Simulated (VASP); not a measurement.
## CuAu: phonons from a supercell

Aim: the phonon dispersion and thermal properties of CuAu. The start is a cell from a database of measured crystal structures.

Method: LDA; plane waves and PAW (Au, Cu), in VASP 6.6.1.

The database entry behind the starting cell is an old determination (1936), so it need not match the best structure at ambient conditions.

## (1) The starting structure

Symmetry: P4/mmm, No. 123, tetragonal system. Conventional cell: a = 2.811 Å, b = 2.811 Å, c = 3.685 Å, α = 90.00°, β = 90.00°, γ = 90.00°. Nearest to Au lie 8 Cu at 2.71 Å and 4 Au at 2.81 Å. Cu has 8 Au at 2.71 Å and 4 Cu at 2.81 Å nearest. Farther neighbours are not listed.

## (2) Relax the host

First cell and atoms are relaxed at a raised cutoff, so that later runs start from this functional's own cell.

The input, INCAR:

```
SYSTEM = CuAu
PREC = Accurate
ENCUT = 390
EDIFF = 1E-06
NELM = 120
ISMEAR = 1
SIGMA = 0.15
LREAL = .FALSE.
ALGO = Normal
GGA = CA
NBANDS = 17
LASPH = .TRUE.
LORBIT = 11
LWAVE = .FALSE.
LCHARG = .FALSE.
KPAR = 4
IBRION = 2
NSW = 40
ISIF = 3
EDIFFG = -0.02
POTIM = 0.4
```

The input, POSCAR:

```
CuAu
1.0
    2.8107494552      0.0000000000      0.0000000000
    0.0000000000      2.8107494552      0.0000000000
    0.0000000000      0.0000000000      3.6850000000
Au Cu
1 1
Direct
    0.0000000000      0.0000000000      0.0000000000
    0.5000000000      0.5000000000      0.5000000000
```

The input, KPOINTS:

```
Automatic mesh
0
Gamma
12 12 9
0 0 0
```

Potentials, in the order of the species: Au and Cu (LDA family, release 64).

On the command line:

```sh
> mpirun -np 4 vasp_std
```

What it wrote:

```text
[banner, memory and clock lines left out]
running    4 mpi-ranks, on    1 nodes
 distrk:  each k-point on    1 cores,    4 groups
 distr:  one band on    1 cores,    1 groups

 POSCAR found type information on POSCAR AuCu
 POSCAR found :  2 types and       2 ions
 LDA part: xc-table for (Slater(with rela. corr.)+CA(PZ))
 , standard interpolation
 POSCAR, INCAR and KPOINTS ok, starting setup
 FFT: planning ... GRIDC
 FFT: planning ... GRID_SOFT
 FFT: planning ... GRID
 WAVECAR not read
 entering main loop
       N       E                     dE             d eps       ncg     rms          rms(c)
DAV:   1     0.102142140773E+03    0.10214E+03   -0.92687E+03  5266   0.149E+03
DAV:   2    -0.708207636967E+01   -0.10922E+03   -0.10272E+03  4855   0.263E+02
DAV:   3    -0.103076441955E+02   -0.32256E+01   -0.31712E+01  5779   0.567E+01
DAV:   4    -0.103500089057E+02   -0.42365E-01   -0.42340E-01  5994   0.528E+00
DAV:   5    -0.103512098065E+02   -0.12009E-02   -0.12009E-02  6819   0.925E-01    0.119E+01
DAV:   6    -0.974887875431E+01    0.60233E+00   -0.82632E+00  5069   0.813E+01    0.564E+00
DAV:   7    -0.930079649437E+01    0.44808E+00   -0.30922E+00  5947   0.860E+01    0.595E+00
DAV:   8    -0.923113743683E+01    0.69659E-01   -0.23619E-01  6803   0.128E+01    0.282E+00
DAV:   9    -0.922335554038E+01    0.77819E-02   -0.13375E-02  7236   0.184E+00    0.188E-01
DAV:  10    -0.922275123454E+01    0.60431E-03   -0.38434E-03  5908   0.140E+00    0.723E-02
DAV:  11    -0.922271718070E+01    0.34054E-04   -0.14428E-04  7411   0.265E-01    0.233E-02
DAV:  12    -0.922271482499E+01    0.23557E-05   -0.13703E-05  7292   0.826E-02    0.442E-03
DAV:  13    -0.922271465873E+01    0.16627E-06   -0.51452E-07  2950   0.114E-02
   1 F= -.92227147E+01 E0= -.92220719E+01  d E =-.922271E+01
 curvature:   0.00 expect dE= 0.000E+00 dE for cont linesearch  0.000E+00
 trial: gam= 0.00000 g(F)=  0.000E+00 g(S)=  0.152E+00 ort = 0.000E+00 (trialstep = 0.100E+01)
 search vector abs. value=  0.152E+00
 bond charge predicted
       N       E                     dE             d eps       ncg     rms          rms(c)
DAV:   1    -0.125751196230E+02   -0.33524E+01   -0.43258E+01  5080   0.125E+02    0.156E+01
DAV:   2    -0.112951287443E+02    0.12800E+01   -0.30248E+01  4975   0.160E+02    0.865E+00
DAV:   3    -0.926208128441E+01    0.20330E+01   -0.69969E+00  6036   0.132E+02    0.281E+00
DAV:   4    -0.925611616639E+01    0.59651E-02   -0.34202E-01  5163   0.475E+00    0.185E+00
DAV:   5    -0.924046801630E+01    0.15648E-01   -0.71452E-02  7050   0.891E+00    0.574E-01
DAV:   6    -0.923690468174E+01    0.35633E-02   -0.30329E-02  6089   0.639E+00    0.205E-01
DAV:   7    -0.923653185386E+01    0.37283E-03   -0.46661E-03  5584   0.240E+00    0.123E-01
DAV:   8    -0.923642905211E+01    0.10280E-03   -0.57538E-04  6815   0.817E-01    0.611E-03
DAV:   9    -0.923643236154E+01   -0.33094E-05   -0.23482E-05  7385   0.722E-02    0.139E-02
DAV:  10    -0.923643079949E+01    0.15620E-05   -0.19014E-06  2861   0.500E-02    0.813E-03
DAV:  11    -0.923643023133E+01    0.56816E-06   -0.19258E-06  3104   0.506E-02
   2 F= -.92364302E+01 E0= -.92359268E+01  d E =-.137156E-01
[... from here on, the cycles between the ionic steps are left out ...]
   3 F= -.92664347E+01 E0= -.92657124E+01  d E =-.437200E-01
   4 F= -.92664348E+01 E0= -.92657151E+01  d E =-.437201E-01
   5 F= -.92667248E+01 E0= -.92659930E+01  d E =-.290059E-03
   6 F= -.92676703E+01 E0= -.92670155E+01  d E =-.123549E-02
   7 F= -.92692531E+01 E0= -.92687959E+01  d E =-.281827E-02
   8 F= -.92693971E+01 E0= -.92688443E+01  d E =-.296230E-02
   9 F= -.92696836E+01 E0= -.92692944E+01  d E =-.324881E-02
 curvature:  -5.82 expect dE=-0.368E-03 dE for cont linesearch -0.110E-04
 ZBRENT: interpolating
 opt :  15.0468  next Energy=    -9.269698 (dE=-0.326E-02)
 bond charge predicted
       N       E                     dE             d eps       ncg     rms          rms(c)
DAV:   1    -0.927047282718E+01   -0.78912E-03   -0.38875E-02  5438   0.167E+00    0.179E-01
DAV:   2    -0.926995604030E+01    0.51679E-03   -0.55640E-04  6602   0.520E-01    0.104E-01
DAV:   3    -0.926976614908E+01    0.18989E-03   -0.48756E-04  6383   0.743E-01    0.680E-02
DAV:   4    -0.926970335778E+01    0.62791E-04   -0.25932E-04  6017   0.550E-01    0.140E-02
DAV:   5    -0.926970338085E+01   -0.23069E-07   -0.96087E-06  6954   0.485E-02
  10 F= -.92697034E+01 E0= -.92693290E+01  d E =-.326861E-02
 curvature:  -7.40 expect dE=-0.328E-03 dE for cont linesearch -0.250E-05
 trial: gam= 0.10063 g(F)=  0.312E-61 g(S)=  0.444E-04 ort =-0.103E-04 (trialstep = 0.374E+01)
 search vector abs. value=  0.455E-04
 reached required accuracy - stopping structural energy minimisation
```

The job ended after 26 s (4 MPI ranks of Intel Xeon 6975P-C (Granite Rapids), shared host; peak memory 0.67 GiB; 99 s of CPU time).

The logs omit lines about the potential files and the build; timing stands in the text.

OUTCAR, selected parts (step 2):

```text
ion  position               nearest neighbor table
   1  0.000  0.000  0.000-   2 2.71   2 2.71   2 2.71   2 2.71   2 2.71   2 2.71   2 2.71   2 2.71

  LATTYP: Found a simple tetragonal cell.
 ALAT       =     2.8107494552
 C/A-ratio  =     1.3110382333

 Subroutine GETGRP returns: Found 16 space group operations
 (whereof 16 operations were pure point group operations)

The static configuration has the point symmetry D_4h.

 Found    140 irreducible k-points:

   k-points           NKPTS =    140   k-points in BZ     NKDIM =    140   number of bands    NBANDS=     17

   dimension x,y,z NGX =    18 NGY =   18 NGZ =   24
   dimension x,y,z NGXF=    36 NGYF=   36 NGZF=   48

   ENCUT  =  390.0 eV  28.66 Ry    5.35 a.u.   4.53  4.53  5.93*2*pi/ulx,y,z

   NELECT =      22.0000    total number of electrons

 k-points in reciprocal lattice and weights: Automatic mesh
   0.00000000  0.00000000  0.00000000       0.001
   0.08333333  0.00000000  0.00000000       0.003
   0.16666667  0.00000000  0.00000000       0.003
   0.25000000  0.00000000  0.00000000       0.003
   0.33333333  0.00000000  0.00000000       0.003
   0.41666667  0.00000000  0.00000000       0.003
   0.50000000  0.00000000  0.00000000       0.002
   0.08333333  0.08333333  0.00000000       0.003
   0.16666667  0.08333333  0.00000000       0.006
[...]
0.50000000  0.41666667  0.44444444       0.006
   0.50000000  0.50000000  0.44444444       0.002

 average (electrostatic) potential at core
       1 -64.7611       2 -62.5119

 E-fermi :   9.2649

 k-point     1 :       0.0000    0.0000    0.0000
  band No.  band energies     occupation
    ...
      7       6.3953      2.00000
      8       7.1235      2.00000
      9       7.5572      2.00000
     10       7.7912      2.00000
     11       7.7912      2.00000
     12      12.0684     -0.00000
     13      18.7745      0.00000
     14      18.8961      0.00000
     15      18.8961      0.00000
     16      26.2212      0.00000
    ...

 k-point     2 :       0.0833    0.0000    0.0000
  band No.  band energies     occupation
    ...
      7       6.4194      2.00000
      8       7.1083      2.00000
      9       7.4692      2.00000
     10       7.5469      2.00000
     11       7.7506      2.00000
     12      12.5259      0.00000
     13      17.5804      0.00000
     14      19.1134      0.00000
     15      19.1902      0.00000
     16      25.9789      0.00000
    ...

 k-point     3 :       0.1667    0.0000    0.0000
  band No.  band energies     occupation
    ...
      7       6.4620      2.00000
      8       7.0608      2.00000
      9       7.0910      2.00000
     10       7.2573      2.00000
     11       7.6322      2.00000
     12      13.6479      0.00000
     13      15.5632      0.00000
     14      19.1324      0.00000
     15      20.0188      0.00000
     16      25.2738      0.00000
    ...

  Total        0.0256435      0.0256435      0.0313787      0.0000000      0.0000000     -0.0000000
  in kB        1.4892865      1.4892865      1.8223679      0.0000000      0.0000000     -0.0000000
  external PRESSURE =       1.6003136 kB  Pullay stress =       0.0000000 kB

  energy-cutoff  :      390.00
  volume of cell :       27.59
      direct lattice vectors                 reciprocal lattice vectors
     2.805139209  0.000000000 -0.000000000     0.356488547 -0.000000000 -0.000000000
     0.000000000  2.805139209 -0.000000000    -0.000000000  0.356488547 -0.000000000
     0.000000000  0.000000000  3.505914378     0.000000000  0.000000000  0.285232294

 POSITION                                       TOTAL-FORCE (eV/Angst)
 -----------------------------------------------------------------------------------
      0.00000      0.00000     -0.00000         0.000000      0.000000      0.000000
      1.40257      1.40257      1.75296        -0.000000     -0.000000      0.000000
 -----------------------------------------------------------------------------------
    total drift:                                0.000000     -0.000000     -0.000000

  FREE ENERGIE OF THE ION-ELECTRON SYSTEM (eV)
  ---------------------------------------------------
  free  energy   TOTEN  =        -9.2697033809 eV

  energy  without entropy=       -9.2685803881  energy(sigma->0) =       -9.26932905

 reached required accuracy - stopping structural energy minimisation

 total charge
# of ion       s       p       d       tot
------------------------------------------
    1        0.628   0.459   8.707   9.793
    2        0.404   0.363   9.232  10.000
--------------------------------------------------
tot          1.032   0.822  17.939  19.793

[... 3 further parts left out ...]
```

The run keeps the 16 symmetry operations of its start, so it cannot find a distortion of lower symmetry.

Relaxation path:

```tsv
step	energy less that of the first step (eV)	largest force (eV/Å)	pressure (GPa)	volume (Å³)
1	0.0000	0.0000	-8.90	29.11
2	-0.0137	0.0000	8.92	26.47
3	-0.0437	0.0000	-0.20	27.62
4	-0.0437	0.0000	0.09	27.59
5	-0.0440	0.0000	0.20	27.59
6	-0.0450	0.0000	0.33	27.59
7	-0.0465	0.0000	0.06	27.59
8	-0.0467	0.0000	0.13	27.58
9	-0.0470	0.0000	0.19	27.59
10	-0.0470	0.0000	0.16	27.59
```

```tsv
conventional cell, symmetrised	before	after	change
a (Å)	2.811	2.805	-0.2 %
b (Å)	2.811	2.805	-0.2 %
c (Å)	3.685	3.506	-4.9 %
volume (Å³/atom)	14.56	13.79	-5.2 %
```

Final coordinates:

```cif
data_structure
_symmetry_space_group_name_H-M 'P 1'
_symmetry_Int_Tables_number 1
_cell_length_a 2.8051
_cell_length_b 2.8051
_cell_length_c 3.5059
_cell_angle_alpha 90.000
_cell_angle_beta 90.000
_cell_angle_gamma 90.000
_cell_volume 27.59
loop_
_atom_site_label
_atom_site_type_symbol
_atom_site_fract_x
_atom_site_fract_y
_atom_site_fract_z
_atom_site_occupancy
Au1 Au 0.00000 0.00000 0.00000 1
Cu2 Cu 0.50000 0.50000 0.50000 1
```

Numbers from this step:

| Item | Value |
| --- | --- |
| electronic cycles | 78 |
| electrons | 22 |
| free energy (TOTEN) | -9.270 eV |
| energy at zero smearing | -9.269 eV |
| Fermi energy | 9.265 eV |
| pressure | 0.1600 GPa |
| metallic | yes |

The run ended after 10 ionic steps, 0.047 eV below its first step, once forces and stress met EDIFFG = -0.02.

An edge changed by 5 % against the database cell. In a metal the coarse mesh may share the blame.

## (3) Relax the host again, on a new basis

The volume changed by more than 5 %, so the plane waves of the start no longer fit; a second relaxation removes that error.

INCAR, as its differences from that of step 2:

```diff
@@ -17,3 +17,3 @@
 IBRION = 2
-NSW = 40
+NSW = 30
 ISIF = 3
```

The input, POSCAR:

```
CuAu
1.0
    2.8051392089      0.0000000000      0.0000000000
    0.0000000000      2.8051392089      0.0000000000
    0.0000000000      0.0000000000      3.5059143778
Au Cu
1 1
Direct
    0.0000000000      0.0000000000      0.0000000000
    0.5000000000      0.5000000000      0.5000000000
```

KPOINTS is that of step 2.

On the command line:

```sh
> mpirun -np 4 vasp_std
```

What it wrote:

```text
[... set-up lines as in an earlier step ...]
 entering main loop
       N       E                     dE             d eps       ncg     rms          rms(c)
DAV:   1     0.101548396629E+03    0.10155E+03   -0.92281E+03  5313   0.148E+03
DAV:   2    -0.721843796691E+01   -0.10877E+03   -0.10262E+03  4829   0.264E+02
DAV:   3    -0.103685391387E+02   -0.31501E+01   -0.31173E+01  5852   0.560E+01
DAV:   4    -0.104085869046E+02   -0.40048E-01   -0.40029E-01  5963   0.515E+00
DAV:   5    -0.104097237424E+02   -0.11368E-02   -0.11368E-02  6764   0.893E-01    0.132E+01
DAV:   6    -0.979504543680E+01    0.61468E+00   -0.80716E+00  5043   0.831E+01    0.581E+00
DAV:   7    -0.935961784606E+01    0.43543E+00   -0.32548E+00  5833   0.887E+01    0.654E+00
DAV:   8    -0.927642060228E+01    0.83197E-01   -0.26618E-01  6559   0.140E+01    0.306E+00
DAV:   9    -0.926628348869E+01    0.10137E-01   -0.25756E-02  7232   0.367E+00    0.182E-01
DAV:  10    -0.926575740185E+01    0.52609E-03   -0.42732E-03  6101   0.847E-01    0.100E-01
DAV:  11    -0.926572981253E+01    0.27589E-04   -0.11316E-04  6083   0.115E-01    0.313E-02
DAV:  12    -0.926572587585E+01    0.39367E-05   -0.12039E-05  7223   0.106E-01    0.237E-03
DAV:  13    -0.926572586731E+01    0.85392E-08   -0.26792E-07  2905   0.112E-02
   1 F= -.92657259E+01 E0= -.92653517E+01  d E =-.926573E+01
 curvature:   0.00 expect dE= 0.000E+00 dE for cont linesearch  0.000E+00
 trial: gam= 0.00000 g(F)=  0.000E+00 g(S)=  0.529E-06 ort = 0.000E+00 (trialstep = 0.100E+01)
 search vector abs. value=  0.529E-06
 reached required accuracy - stopping structural energy minimisation
```

The job ended after 4.8 s (4 MPI ranks; peak memory 0.59 GiB; 17 s of CPU time).

OUTCAR, selected parts (step 3):

```text
  LATTYP: Found a simple tetragonal cell.
 ALAT       =     2.8051392089
 C/A-ratio  =     1.2498183216

The static configuration has the point symmetry D_4h.

 Found    140 irreducible k-points:

   ENCUT  =  390.0 eV  28.66 Ry    5.35 a.u.   4.52  4.52  5.65*2*pi/ulx,y,z

   NELECT =      22.0000    total number of electrons

 E-fermi :   9.2653

 k-point     1 :       0.0000    0.0000    0.0000
  band No.  band energies     occupation
    ...
      7       6.3963      2.00000
      8       7.1246      2.00000
      9       7.5582      2.00000
     10       7.7920      2.00000
     11       7.7920      2.00000
     12      12.0682     -0.00000
     13      18.7743      0.00000
     14      18.8959      0.00000
     15      18.8959      0.00000
     16      26.2215      0.00000
    ...

 k-point     2 :       0.0833    0.0000    0.0000
  band No.  band energies     occupation
    ...
      7       6.4205      2.00000
      8       7.1094      2.00000
      9       7.4702      2.00000
     10       7.5477      2.00000
     11       7.7514      2.00000
     12      12.5258      0.00000
     13      17.5802      0.00000
     14      19.1133      0.00000
     15      19.1900      0.00000
     16      25.9790      0.00000
    ...

  Total        0.0035706      0.0035706     -0.0013787      0.0000000      0.0000000     -0.0000000
  in kB        0.2073677      0.2073677     -0.0800681      0.0000000      0.0000000     -0.0000000
  external PRESSURE =       0.1115557 kB  Pullay stress =       0.0000000 kB

  energy-cutoff  :      390.00
  volume of cell :       27.59
      direct lattice vectors                 reciprocal lattice vectors
     2.805139209  0.000000000  0.000000000     0.356488547  0.000000000  0.000000000
     0.000000000  2.805139209  0.000000000     0.000000000  0.356488547  0.000000000
     0.000000000  0.000000000  3.505914378     0.000000000  0.000000000  0.285232294

 POSITION                                       TOTAL-FORCE (eV/Angst)
 -----------------------------------------------------------------------------------
      0.00000      0.00000      0.00000         0.000000      0.000000      0.000000
      1.40257      1.40257      1.75296         0.000000      0.000000      0.000000
 -----------------------------------------------------------------------------------
    total drift:                                0.000000     -0.000000     -0.000000

  FREE ENERGIE OF THE ION-ELECTRON SYSTEM (eV)
  ---------------------------------------------------
  free  energy   TOTEN  =        -9.2657258673 eV

  energy  without entropy=       -9.2646033552  energy(sigma->0) =       -9.26535170

 total charge
# of ion       s       p       d       tot
------------------------------------------
    1        0.628   0.459   8.707   9.794
    2        0.404   0.363   9.231   9.999
--------------------------------------------------
tot          1.032   0.822  17.938  19.793

[... 5 parts as in an earlier step ...]

[... 6 further parts left out ...]
```

Little changed from the start: no atom moved by 0.005 Å and no cell edge by 0.1 %.

Numbers from this step:

```yaml
electronic_cycles: 13
free_energy_toten: -9.266 eV
energy_at_zero_smearing: -9.265 eV
pressure: 0.01116 GPa
```

The start already met the threshold, so nothing moved.

[end of part 1 of 4]

[Lines on the potential files, build, host, timing and source positions are cut from VASP's logs without a mark.]

[Logs are printed without paths, hosts, clocks, repeated set-up lines and the standing remarks that a program may print on its own settings, such as how far it seeks lower states.]

[Hosts, paths, dates, database ids (printed as entryN), source tags and the programs' standing remarks are cut or masked in the printed files.]

[Runs that stopped without an error message from VASP are left out.]
